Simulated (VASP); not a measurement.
# LaSb (Fm-3m) in VASP: single point with PBEsol

Aim: the single point of LaSb with PBEsol.

Program: VASP 6.6.1. These are calculated values, not measurements. Logs are shortened: lines on timing, memory, paths and dates and some standing lists are left out, and cuts for length are marked.

## 1. The cell of the first run

It takes space group Fm-3m (No. 225, cubic). Conventional cell: a = 6.490 Å, b = 6.490 Å, c = 6.490 Å, α = 90.00°, β = 90.00°, γ = 90.00°. La (site symmetry m-3m) has 6 Sb at 3.25 Å within 4.3 Å. Sb (site symmetry m-3m) has 6 La at 3.25 Å within 4.3 Å.

## 2. Single point, PBEsol

Contents of POSCAR:

```
LaSb
1.0
    0.0000000000      3.2450000000      3.2450000000
    3.2450000000      0.0000000000      3.2450000000
    3.2450000000      3.2450000000      0.0000000000
La Sb
1 1
Direct
    0.0000000000      0.0000000000      0.0000000000
    0.5000000000      0.5000000000      0.5000000000
```

Contents of INCAR.step1:

```
PREC = Accurate ; ENCUT = 520
EDIFF = 1E-7 ; ISMEAR = -1
SIGMA = 0.05 ; LREAL = False
LASPH = True ; NELM = 100
ALGO = Normal ; ISIF = 2
LWAVE = False ; LCHARG = True
LMAXMIX = 6 ; GGA = PS
NBANDS = 15
```

Contents of KPOINTS.step1:

```
Automatic mesh
0
Gamma
  10 10 10
```

Contents of INCAR.step2:

```
PREC = Accurate ; ENCUT = 520
EDIFF = 1E-7 ; ISMEAR = -5
SIGMA = 0.05 ; LREAL = False
LASPH = True ; NELM = 100
ALGO = Normal ; ISIF = 2
LWAVE = False ; LCHARG = False
LMAXMIX = 6 ; GGA = PS
LORBIT = 10 ; NBANDS = 15
NEDOS = 1001 ; ICHARG = 11
```

Contents of KPOINTS.step2:

```
Automatic mesh
0
Gamma
  15 15 15
```

Potentials or basis: VASP PAW PBE potentials, release 64 (La, Sb).

On the command line:

```console
$ cat potpaw_PBE.64/La/POTCAR potpaw_PBE.64/Sb/POTCAR > POTCAR
$ cp INCAR.step1 INCAR
$ cp KPOINTS.step1 KPOINTS
$ mpirun -np 1 vasp_std > vasp.out
$ cp INCAR.step2 INCAR
$ cp KPOINTS.step2 KPOINTS
$ mpirun -np 1 vasp_std > vasp.out
```

OUTCAR:

```text
PREC = Accurate
   ENCUT = 520
   EDIFF = 1E-7
   ISMEAR = -5
   LREAL = False
   LASPH = True
   NELM = 100
   ISIF = 2
   GGA = PS
   LORBIT = 10
   ICHARG = 11

 ion  position               nearest neighbor table
   1  0.000  0.000  0.000-   2 3.25   2 3.25   2 3.25   2 3.25   2 3.25   2 3.25
   2  0.500  0.500  0.500-   1 3.25   1 3.25   1 3.25   1 3.25   1 3.25   1 3.25

  LATTYP: Found a face centered cubic cell.
 ALAT       =     6.4900000000

  Lattice vectors:

 A1 = (   0.0000000000,   3.2450000000,   3.2450000000)
 A2 = (   3.2450000000,   0.0000000000,   3.2450000000)
 A3 = (   3.2450000000,   3.2450000000,   0.0000000000)

Analysis of symmetry for initial positions (statically):
=====================================================================
 Subroutine PRICEL returns:
 Original cell was already a primitive cell.

 Routine SETGRP: Setting up the symmetry group for a
 face centered cubic supercell.

 Subroutine GETGRP returns: Found 48 space group operations
 (whereof 48 operations were pure point group operations)
 out of a pool of 48 trial point group operations.

The static configuration has the point symmetry O_h .

Analysis of symmetry for dynamics (positions and initial velocities):
=====================================================================
 Subroutine PRICEL returns:
 Original cell was already a primitive cell.

 Routine SETGRP: Setting up the symmetry group for a
 face centered cubic supercell.

 Subroutine GETGRP returns: Found 48 space group operations
 (whereof 48 operations were pure point group operations)
 out of a pool of 48 trial point group operations.

The dynamic configuration has the point symmetry O_h .

 Subroutine INISYM returns: Found 48 space group operations
 (whereof 48 operations are pure point group operations),
 and found     1 'primitive' translations

----------------------------------------------------------------------------------------

                                     Primitive cell

  volume of cell :      68.3399

  direct lattice vectors                    reciprocal lattice vectors
     0.000000000  3.245000000  3.245000000    -0.154083205  0.154083205  0.154083205
     3.245000000  0.000000000  3.245000000     0.154083205 -0.154083205  0.154083205
     3.245000000  3.245000000  0.000000000     0.154083205  0.154083205 -0.154083205

  length of vectors
     4.589123010  4.589123010  4.589123010     0.266879940  0.266879940  0.266879940

  position of ions in fractional coordinates (direct lattice)
     0.000000000  0.000000000  0.000000000
     0.500000000  0.500000000  0.500000000

  ion indices of the primitive-cell ions
[... 99 lines left out ...]
  Fermi-wavevector in a.u.,A,eV,Ry     =   1.008998  1.906729 13.851767  1.018076
  Thomas-Fermi vector in A             =   2.141899
   LORBIT       =     10    0 simple, 1 ext, 2 COOP (PROOUT), +10 PAW based schemes
   GGA     = PS    functional components
   LHFCALC =     F    Hartree Fock is set to
   AEXX    =    0.0000 exact exchange contribution
   IVDW    =     0    specifies the selected vdW correction
   LEPSILON=     F    determine dielectric tensor
   LRPA    =     F    only Hartree local field effects (RPA)
 non-spin polarized calculation
 Fermi weights with tetrahedron method with Bloechl corrections
  energy-cutoff  :      520.00
  volume of cell :       68.34
 maximum number of plane-waves:      1862
 NGX is ok and might be reduce to    36

 number of electron      15.9999999 magnetization

 Free energy of the ion-electron system (eV)
  ---------------------------------------------------
  ext. energy  EPLUGINS =         0.00000000
  ---------------------------------------------------
  free energy    TOTEN  =       -12.40814861 eV

  energy without entropy =      -12.40814861  energy(sigma->0) =      -12.40814861

 E-fermi :   6.5890     XC(G=0):  -9.5324

 val. band max:        6.6232452714   @ k =   0.0667   0.0000   0.0000
 cond. band min:       6.5361720269   @ k =   0.3333   0.3333   0.0000
 fundamental gap:     -0.0870732445
 Fermi energy:         6.5889949397

 k-point     1 :       0.0000    0.0000    0.0000
  band No.  band energies     occupation
      1     -25.9232      2.00000
      2      -9.5408      2.00000
      3      -9.5408      2.00000
      4      -9.5408      2.00000
      5      -2.3810      2.00000
      6       6.7998      0.36359
      7       6.7998      0.00000
      8       6.7998      0.00000
      9       7.8136      0.00000
     10       7.8136      0.00000
     11       7.8136      0.00000
     12       8.5358      0.00000
     13       8.5358      0.00000
     14       8.5932      0.00000
[... 401 lines left out ...]
      2      -9.6350      2.00000
      3      -9.5645      2.00000
      4      -9.5597      2.00000
      5      -2.0150      2.00000
      6       5.0221      2.00000
      7       6.2043      2.00000
      8       6.2826      2.00000
      9       7.3691      0.00000
     10       8.4465      0.00000
     11       8.4628      0.00000
     12       8.6876      0.00000
     13       8.8175      0.00000
     14       8.8236      0.00000
     15       9.0292      0.00000

 [... further k-points ...]

------------------------ aborting loop because EDIFF is reached ----------------------------------------

  FORCE on cell =-STRESS in cart. coord.  units (eV):
  Direction    XX          YY          ZZ          XY          YZ          ZX
  --------------------------------------------------------------------------------------
  -------------------------------------------------------------------------------------
  Total       -0.3886923     -0.3886923     -0.3886923     -0.0000000     -0.0000000     -0.0000000
  in kB       -9.1126014     -9.1126014     -9.1126014     -0.0000000     -0.0000000     -0.0000000
  external PRESSURE =      -9.1126014 kB  Pullay stress =       0.0000000 kB

 VOLUME and BASIS-vectors are now :
 -----------------------------------------------------------------------------
  energy-cutoff  :      520.00
  volume of cell :       68.34
      direct lattice vectors                 reciprocal lattice vectors
     0.000000000  3.245000000  3.245000000    -0.154083205  0.154083205  0.154083205
     3.245000000  0.000000000  3.245000000     0.154083205 -0.154083205  0.154083205
     3.245000000  3.245000000  0.000000000     0.154083205  0.154083205 -0.154083205

 POSITION                                       TOTAL-FORCE (eV/Angst)
 -----------------------------------------------------------------------------------
      0.00000      0.00000      0.00000         0.000000     -0.000000     -0.000000
      3.24500      3.24500      3.24500         0.000000      0.000000      0.000000
 -----------------------------------------------------------------------------------
    total drift:                                0.000000      0.000000      0.000000

  FREE ENERGIE OF THE ION-ELECTRON SYSTEM (eV)
  ---------------------------------------------------
  free  energy   TOTEN  =       -12.4081486066 eV

  energy  without entropy=      -12.4081486066  energy(sigma->0) =      -12.40814861

 total charge

# of ion       s       p       d       f       tot
--------------------------------------------------
    1        2.028   5.634   0.689   0.118   8.469
    2        1.129   1.411   0.010   0.000   2.550
--------------------------------------------------
tot          3.157   7.045   0.699   0.118  11.019
```

OSZICAR.step1:

```text
N       E                     dE             d eps       ncg     rms          rms(c)
DAV:   1     0.131382395457E+03    0.13138E+03   -0.53926E+03  1418   0.124E+03
DAV:   2     0.123512470570E+01   -0.13015E+03   -0.11983E+03  1830   0.188E+02
DAV:   3    -0.117283687970E+02   -0.12963E+02   -0.12706E+02  1891   0.997E+01
DAV:   4    -0.124761477669E+02   -0.74778E+00   -0.74468E+00  2579   0.184E+01
DAV:   5    -0.124968304358E+02   -0.20683E-01   -0.20665E-01  1804   0.300E+00    0.338E+00
DAV:   6    -0.124205265700E+02    0.76304E-01   -0.16095E-01  2141   0.190E+00    0.214E+00
DAV:   7    -0.124065416735E+02    0.13985E-01   -0.72016E-02  2384   0.156E+00    0.673E-01
DAV:   8    -0.124083760659E+02   -0.18344E-02   -0.15421E-02  2335   0.101E+00    0.139E-01
DAV:   9    -0.124087984744E+02   -0.42241E-03   -0.26825E-03  2647   0.424E-01    0.868E-02
DAV:  10    -0.124090855309E+02   -0.28706E-03   -0.74681E-04  2045   0.184E-01    0.403E-02
DAV:  11    -0.124091702029E+02   -0.84672E-04   -0.45697E-04  2746   0.147E-01    0.348E-02
DAV:  12    -0.124091970819E+02   -0.26879E-04   -0.49488E-05  2011   0.452E-02    0.254E-02
DAV:  13    -0.124092180194E+02   -0.20938E-04   -0.95247E-05  2098   0.623E-02    0.102E-02
DAV:  14    -0.124092205055E+02   -0.24861E-05   -0.26758E-05  2635   0.332E-02    0.410E-03
DAV:  15    -0.124092205408E+02   -0.35306E-07   -0.94315E-07  2041   0.604E-03
   1 F= -.12409221E+02 E0= -.12408247E+02  d E =-.194682E-02
```

It took 2.3 min on 1 thread of AMD EPYC 9R45 (Zen 5), shared host; peak memory 0.29 GiB.

What came out:

| Item | Value |
| --- | --- |
| Valence electrons inside the program's atomic spheres | La 8.47; Sb 2.55 |

Levels at points of the mesh, in eV from the Fermi level:
| k point | band 5 | band 6 | band 7 | band 8 | band 9 | band 10 | band 11 | band 12 |
| --- | --- | --- | --- | --- | --- | --- | --- | --- |
| (0.00, 0.00, 0.00) | -8.97 | 0.21 | 0.21 | 0.21 | 1.22 | 1.22 | 1.22 | 1.95 |

Caveat: the PAW data sets were made with another functional, which shifts forces and pressure a little; spin-orbit coupling is left out, which moves the levels of the heavy elements; tetrahedron occupations give inexact forces and stress in metals.
